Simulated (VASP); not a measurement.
# Ba3PbO (Pm-3m) in VASP: single point with r2SCAN

Aim: the single point of Ba3PbO with r2SCAN.

Program: VASP 6.6.1. These are calculated values, not measurements. Logs are shortened: lines on timing, memory, paths and dates and some standing lists are left out, and cuts for length are marked.

### Step 1. The cell of the first run

Symmetry: Pm-3m, No. 221, cubic system. The conventional cell has a = 5.387 Å, b = 5.387 Å, c = 5.387 Å, α = 90.00°, β = 90.00°, γ = 90.00°. Pb (site symmetry m-3m) has 12 Ba at 3.81 Å and 8 O at 4.66 Å within 5.0 Å. Within 3.6 Å of Ba (site symmetry 4/mmm) lie 2 O at 2.69 Å. O (site symmetry m-3m) has 6 Ba at 2.69 Å within 3.6 Å.

### Step 2. Single point, r2SCAN

The input, POSCAR:

```
Ba3PbO
1.0
    5.3866051000      0.0000000000      0.0000000000
    0.0000000000      5.3866051000      0.0000000000
    0.0000000000      0.0000000000      5.3866051000
Pb Ba O
1 3 1
Direct
    0.0000000000      0.0000000000      0.0000000000
    0.0000000000      0.5000000000      0.5000000000
    0.5000000000      0.0000000000      0.5000000000
    0.5000000000      0.5000000000      0.0000000000
    0.5000000000      0.5000000000      0.5000000000
```

The input, INCAR.step1:

```
SYSTEM = Ba3PbO
PREC     = Accurate       ! precision mode
ENCUT    = 520            ! plane-wave cutoff, eV
ISMEAR   = -1             ! smearing method
SIGMA    = 0.1            ! smearing width, eV
LREAL    = .FALSE.        ! projectors in reciprocal space
LASPH    = .TRUE.         ! aspherical terms in the spheres
NELM     = 100            ! most SCF steps
NBANDS   = 33             ! bands
GGA      = PE             ! functional
ALGO     = Normal         ! electronic algorithm
EDIFF    = 1E-4           ! SCF threshold, eV
LWAVE    = .TRUE.         ! write WAVECAR
LCHARG   = .FALSE.        ! write CHGCAR
```

The input, INCAR.step2:

```
SYSTEM = Ba3PbO
PREC     = Accurate       ! precision mode
ENCUT    = 520            ! plane-wave cutoff, eV
EDIFF    = 1E-7           ! SCF threshold, eV
ISMEAR   = -1             ! smearing method
SIGMA    = 0.1            ! smearing width, eV
LREAL    = .FALSE.        ! projectors in reciprocal space
LASPH    = .TRUE.         ! aspherical terms in the spheres
NELM     = 100            ! most SCF steps
ALGO     = Normal         ! electronic algorithm
ISIF     = 2              ! what is computed and relaxed
LWAVE    = .FALSE.        ! write WAVECAR
LCHARG   = .FALSE.        ! write CHGCAR
METAGGA  = R2SCAN         ! meta-GGA
LMIXTAU  = .TRUE.       
NBANDS   = 33             ! bands
ISTART   = 1
```

The input, KPOINTS:

```
regular mesh
0
G
  6 6 6
  0 0 0
```

Potentials or basis: VASP PAW PBE potentials, release 64 (Pb_d, Ba_sv, O).

Command:

```console
> cat potpaw_PBE.64/Pb_d/POTCAR potpaw_PBE.64/Ba_sv/POTCAR potpaw_PBE.64/O/POTCAR > POTCAR
> cp INCAR.step1 INCAR
> mpirun -np 1 vasp_std > vasp.out
> cp INCAR.step2 INCAR
> mpirun -np 1 vasp_std > vasp.out
```

OUTCAR:

```text
SYSTEM = Ba3PbO
   PREC = Accurate
   ENCUT = 520
   EDIFF = 1E-7
   ISMEAR = -1
   LREAL = .FALSE.
   LASPH = .TRUE.
   NELM = 100
   ISIF = 2
   METAGGA = R2SCAN
   ISTART = 1

 ion  position               nearest neighbor table
   1  0.000  0.000  0.000-   2 3.81   3 3.81   4 3.81   2 3.81   3 3.81   2 3.81   4 3.81   2 3.81
                             3 3.81   4 3.81   3 3.81   4 3.81
   2  0.000  0.500  0.500-   5 2.69   5 2.69   4 3.81   1 3.81   1 3.81   4 3.81   1 3.81   3 3.81
                             1 3.81   3 3.81   4 3.81   3 3.81   4 3.81   3 3.81
   3  0.500  0.000  0.500-   5 2.69   5 2.69   4 3.81   1 3.81   1 3.81   4 3.81   2 3.81   4 3.81
                             2 3.81   4 3.81   1 3.81   2 3.81   1 3.81   2 3.81
   4  0.500  0.500  0.000-   5 2.69   5 2.69   3 3.81   1 3.81   2 3.81   3 3.81   2 3.81   1 3.81
                             3 3.81   3 3.81   1 3.81   2 3.81   2 3.81   1 3.81
   5  0.500  0.500  0.500-   2 2.69   3 2.69   4 2.69   4 2.69   3 2.69   2 2.69

  LATTYP: Found a simple cubic cell.
 ALAT       =     5.3866051000

  Lattice vectors:

 A1 = (   5.3866051000,   0.0000000000,   0.0000000000)
 A2 = (   0.0000000000,   5.3866051000,   0.0000000000)
 A3 = (   0.0000000000,   0.0000000000,   5.3866051000)

Analysis of symmetry for initial positions (statically):
=====================================================================
 Subroutine PRICEL returns:
 Original cell was already a primitive cell.

 Routine SETGRP: Setting up the symmetry group for a
 simple cubic supercell.

 Subroutine GETGRP returns: Found 48 space group operations
 (whereof 48 operations were pure point group operations)
 out of a pool of 48 trial point group operations.

The static configuration has the point symmetry O_h .

Analysis of symmetry for dynamics (positions and initial velocities):
=====================================================================
 Subroutine PRICEL returns:
 Original cell was already a primitive cell.

 Routine SETGRP: Setting up the symmetry group for a
 simple cubic supercell.

 Subroutine GETGRP returns: Found 48 space group operations
 (whereof 48 operations were pure point group operations)
 out of a pool of 48 trial point group operations.

The dynamic configuration has the point symmetry O_h .

 Subroutine INISYM returns: Found 48 space group operations
 (whereof 48 operations are pure point group operations),
 and found     1 'primitive' translations

----------------------------------------------------------------------------------------

                                     Primitive cell

  volume of cell :     156.2951

  direct lattice vectors                    reciprocal lattice vectors
     5.386605100  0.000000000  0.000000000     0.185645686  0.000000000  0.000000000
     0.000000000  5.386605100  0.000000000     0.000000000  0.185645686  0.000000000
     0.000000000  0.000000000  5.386605100     0.000000000  0.000000000  0.185645686

  length of vectors
     5.386605100  5.386605100  5.386605100     0.185645686  0.185645686  0.185645686

  position of ions in fractional coordinates (direct lattice)
     0.000000000  0.000000000  0.000000000
     0.000000000  0.500000000  0.500000000
     0.500000000  0.000000000  0.500000000
     0.500000000  0.500000000  0.000000000
     0.500000000  0.500000000  0.500000000

  ion indices of the primitive-cell ions
   primitive index   ion index
                 1           1
                 2           2
                 3           3
                 4           4
                 5           5

----------------------------------------------------------------------------------------

 KPOINTS: regular mesh

Automatic generation of k-mesh.
 Grid dimensions read from file:
 generate k-points for:    6    6    6

 Generating k-lattice:

  Cartesian coordinates                     Fractional coordinates (reciprocal lattice)
     0.030940948  0.000000000  0.000000000     0.166666667  0.000000000  0.000000000
     0.000000000  0.030940948  0.000000000     0.000000000  0.166666667  0.000000000
     0.000000000  0.000000000  0.030940948     0.000000000  0.000000000  0.166666667

  Length of vectors
     0.030940948  0.030940948  0.030940948

  Shift w.r.t. Gamma in fractional coordinates (k-lattice)
     0.000000000  0.000000000  0.000000000

 Subroutine IBZKPT returns following result:
 ===========================================

 Found     20 irreducible k-points:

 Following reciprocal coordinates:
            Coordinates               Weight
  0.000000  0.000000  0.000000      1.000000
  0.166667  0.000000  0.000000      6.000000
  0.333333  0.000000  0.000000      6.000000
  0.500000  0.000000  0.000000      3.000000
  0.166667  0.166667  0.000000     12.000000
  0.333333  0.166667  0.000000     24.000000
[... 12 lines left out ...]
  0.500000  0.500000  0.333333      6.000000
  0.500000  0.500000  0.500000      1.000000
   k-points           NKPTS =     20   k-points in BZ     NKDIM =     20   number of bands    NBANDS=     33
   number of dos      NEDOS =    301   number of ions     NIONS =      5
   total plane-waves  NPLWV =  64000
   dimension x,y,z NGX =    40 NGY =   40 NGZ =   40
   dimension x,y,z NGXF=    80 NGYF=   80 NGZF=   80
   ions per type =               1   3   1
   NGX,Y,Z   is equivalent  to a cutoff of  12.35, 12.35, 12.35 a.u.
   NGXF,Y,Z  is equivalent  to a cutoff of  24.69, 24.69, 24.69 a.u.
 SYSTEM =  Ba3PbO
   PREC   = accura    normal or accurate (medium, high low for compatibility)
   ISTART =      1    job   : 0-new  1-cont  2-samecut
   ICHARG =      0    charge: 1-file 2-atom 10-const
   ISPIN  =      1    spin polarized calculation?
   LNONCOLLINEAR =      F non collinear calculations
   LSORBIT =      F    spin-orbit coupling
   LASPH  =      T    aspherical Exc in radial PAW
   ENCUT  =  520.0 eV  38.22 Ry    6.18 a.u.  10.02 10.02 10.02*2*pi/ulx,y,z
   NELM   =    100;   NELMIN=  2; NELMDL=  0     # of ELM steps
   EDIFF  = 0.1E-06   stopping-criterion for ELM
   LREAL  =      F    real-space projection
   EDIFFG = 0.1E-05   stopping-criterion for IOM
   NSW    =      0    number of steps for IOM
   IBRION =     -1    ionic relax: 0-MD 1-quasi-New 2-CG
   NFREE  =      0    steps in history (QN), initial steepest desc. (CG)
   ISIF   =      2    stress and relaxation
   ISYM   =      2    0-nonsym 1-usesym 2-fastsym
   POTIM  = 0.5000    time-step for ionic-motion
   TEBEG  =    0.0;   TEEND  =   0.0 temperature during run
   PSTRESS=    0.0 pullay stress
   NELECT =      50.0000    total number of electrons
   NUPDOWN=      -1.0000    fix difference up-down
   EMIN   =  10.00;   EMAX   =-10.00  energy-range for DOS
   EFERMI =   0.00;   METHOD = LEGACY
   ISMEAR =    -1;   SIGMA  =   0.10  broadening in eV -4-tet -1-fermi 0-gaus
   EFERMI_NEDOS =   21; number of points for ismear=-14 and -15
   IALGO  =     38    algorithm
   IMIX   =      4    mixing-type and parameters
     AMIX     =   0.40;   BMIX     =  1.00
     AMIX_MAG =   1.60;   BMIX_MAG =  1.00
  volume/ion in A,a.u.               =      31.26       210.95
  Fermi-wavevector in a.u.,A,eV,Ry     =   1.119652  2.115835 17.056541  1.253620
  Thomas-Fermi vector in A             =   2.256293
   LORBIT       =      0    0 simple, 1 ext, 2 COOP (PROOUT), +10 PAW based schemes
   METAGGA = R2SCAN    functional components
   LHFCALC =     F    Hartree Fock is set to
   AEXX    =    0.0000 exact exchange contribution
   IVDW    =     0    specifies the selected vdW correction
   LEPSILON=     F    determine dielectric tensor
   LRPA    =     F    only Hartree local field effects (RPA)
 non-spin polarized calculation
  energy-cutoff  :      520.00
  volume of cell :      156.30
 maximum number of plane-waves:      4248
   NGX = 21   NGY = 21   NGZ = 21

 number of electron      50.0000000 magnetization

 Free energy of the ion-electron system (eV)
  ---------------------------------------------------
  ext. energy  EPLUGINS =         0.00000000
  ---------------------------------------------------
  free energy    TOTEN  =      -149.25699909 eV

  energy without entropy =     -149.24017988  energy(sigma->0) =     -149.24858948

 E-fermi :   4.2450     XC(G=0):  -9.8210

 val. band max:        4.1250388017   @ k =   0.0000   0.0000   0.0000
 cond. band min:       4.3904142108   @ k =   0.1667   0.0000   0.0000
 fundamental gap:      0.2653754091
 Fermi energy:         4.2449853397

 k-point     1 :       0.0000    0.0000    0.0000
  band No.  band energies     occupation
      1     -25.3375      2.00000
      2     -25.0221      2.00000
      3     -25.0221      2.00000
      4     -14.9062      2.00000
      5     -12.0864      2.00000
      6     -12.0864      2.00000
[... 25 lines left out ...]
     32       7.9466      0.00000
     33       8.0201      0.00000

 k-point     2 :       0.1667    0.0000    0.0000
  band No.  band energies     occupation
      1     -25.3188      2.00000
      2     -25.0397      2.00000
      3     -25.0218      2.00000
      4     -14.9710      2.00000
      5     -12.0923      2.00000
      6     -12.0923      2.00000
[... 25 lines left out ...]
     32       7.6750      0.00000
     33       8.1917      0.00000

 k-point     3 :       0.3333    0.0000    0.0000
  band No.  band energies     occupation
      1     -25.2712      2.00000
      2     -25.0853      2.00000
      3     -25.0211      2.00000
      4     -15.0912      2.00000
      5     -12.1037      2.00000
      6     -12.1037      2.00000
[... 25 lines left out ...]
     32       7.6602      0.00000
     33       8.4817      0.00000

 k-point     4 :       0.5000    0.0000    0.0000
  band No.  band energies     occupation
      1     -25.2344      2.00000
      2     -25.1210      2.00000
      3     -25.0207      2.00000
      4     -15.1474      2.00000
      5     -12.1092      2.00000
      6     -12.1092      2.00000
[... 529 lines left out ...]
     32       7.4509      0.00000
     33       8.5945      0.00000

 k-point    19 :       0.5000    0.5000    0.3333
  band No.  band energies     occupation
      1     -25.1201      2.00000
      2     -25.1178      2.00000
      3     -25.1178      2.00000
      4     -15.5761      2.00000
      5     -12.0906      2.00000
      6     -12.0906      2.00000
[... 25 lines left out ...]
     32       7.2217      0.00000
     33       8.4565      0.00000

 k-point    20 :       0.5000    0.5000    0.5000
  band No.  band energies     occupation
      1     -25.1174      2.00000
      2     -25.1174      2.00000
      3     -25.1174      2.00000
      4     -15.6337      2.00000
      5     -12.0852      2.00000
      6     -12.0852      2.00000
[... 25 lines left out ...]
     32       6.7892      0.00000
     33       8.7762      0.00000

------------------------ aborting loop because EDIFF is reached ----------------------------------------

  FORCE on cell =-STRESS in cart. coord.  units (eV):
  Direction    XX          YY          ZZ          XY          YZ          ZX
  --------------------------------------------------------------------------------------
  -------------------------------------------------------------------------------------
  Total        3.3231562      3.3231562      3.3231562     -0.0000000      0.0000000      0.0000000
  in kB       34.0655902     34.0655902     34.0655902     -0.0000000      0.0000000      0.0000000
  external PRESSURE =      34.0655902 kB  Pullay stress =       0.0000000 kB

 VOLUME and BASIS-vectors are now :
 -----------------------------------------------------------------------------
  energy-cutoff  :      520.00
  volume of cell :      156.30
      direct lattice vectors                 reciprocal lattice vectors
     5.386605100  0.000000000  0.000000000     0.185645686  0.000000000  0.000000000
     0.000000000  5.386605100  0.000000000     0.000000000  0.185645686  0.000000000
     0.000000000  0.000000000  5.386605100     0.000000000  0.000000000  0.185645686

 POSITION                                       TOTAL-FORCE (eV/Angst)
 -----------------------------------------------------------------------------------
      0.00000      0.00000      0.00000         0.000000      0.000000      0.000000
      0.00000      2.69330      2.69330         0.000000      0.000000      0.000000
      2.69330      0.00000      2.69330         0.000000      0.000000      0.000000
      2.69330      2.69330      0.00000         0.000000      0.000000      0.000000
      2.69330      2.69330      2.69330         0.000000      0.000000      0.000000
 -----------------------------------------------------------------------------------
    total drift:                                0.000000      0.000000     -0.000000

  FREE ENERGIE OF THE ION-ELECTRON SYSTEM (eV)
  ---------------------------------------------------
  free  energy   TOTEN  =      -149.2569990851 eV

  energy  without entropy=     -149.2401798765  energy(sigma->0) =     -149.24858948
```

Run time: 3.8 min. Hardware: 1 thread of Intel Xeon Platinum 8488C (Sapphire Rapids), shared host; peak memory 0.32 GiB.

What came out:

- Free energy: -149.2570 eV
- Pressure: 3.4 GPa
- Band gap on the k mesh: zero (band 25 reaches 4.40 eV, above the bottom of band 26 at 4.39 eV)

Levels at points of the mesh, in eV from the Fermi level:
```
           k point  band 22  band 23  band 24  band 25  band 26  band 27  band 28  band 29
(0.00, 0.00, 0.00)    -2.99    -0.12    -0.12     0.16     0.16     0.16     0.45     0.45
(0.50, 0.00, 0.00)    -3.10    -2.38    -0.80    -0.80     0.59     1.40     2.34     2.51
(0.50, 0.50, 0.00)    -3.23    -1.43    -1.43    -1.41     1.91     1.91     2.51     2.51
(0.50, 0.50, 0.50)    -4.75    -0.26    -0.26    -0.26     1.17     1.17     1.17     2.36
```

Caveat: the PAW data sets were made with another functional, which shifts forces and pressure a little; spin-orbit coupling is left out, which moves the levels of the heavy elements.
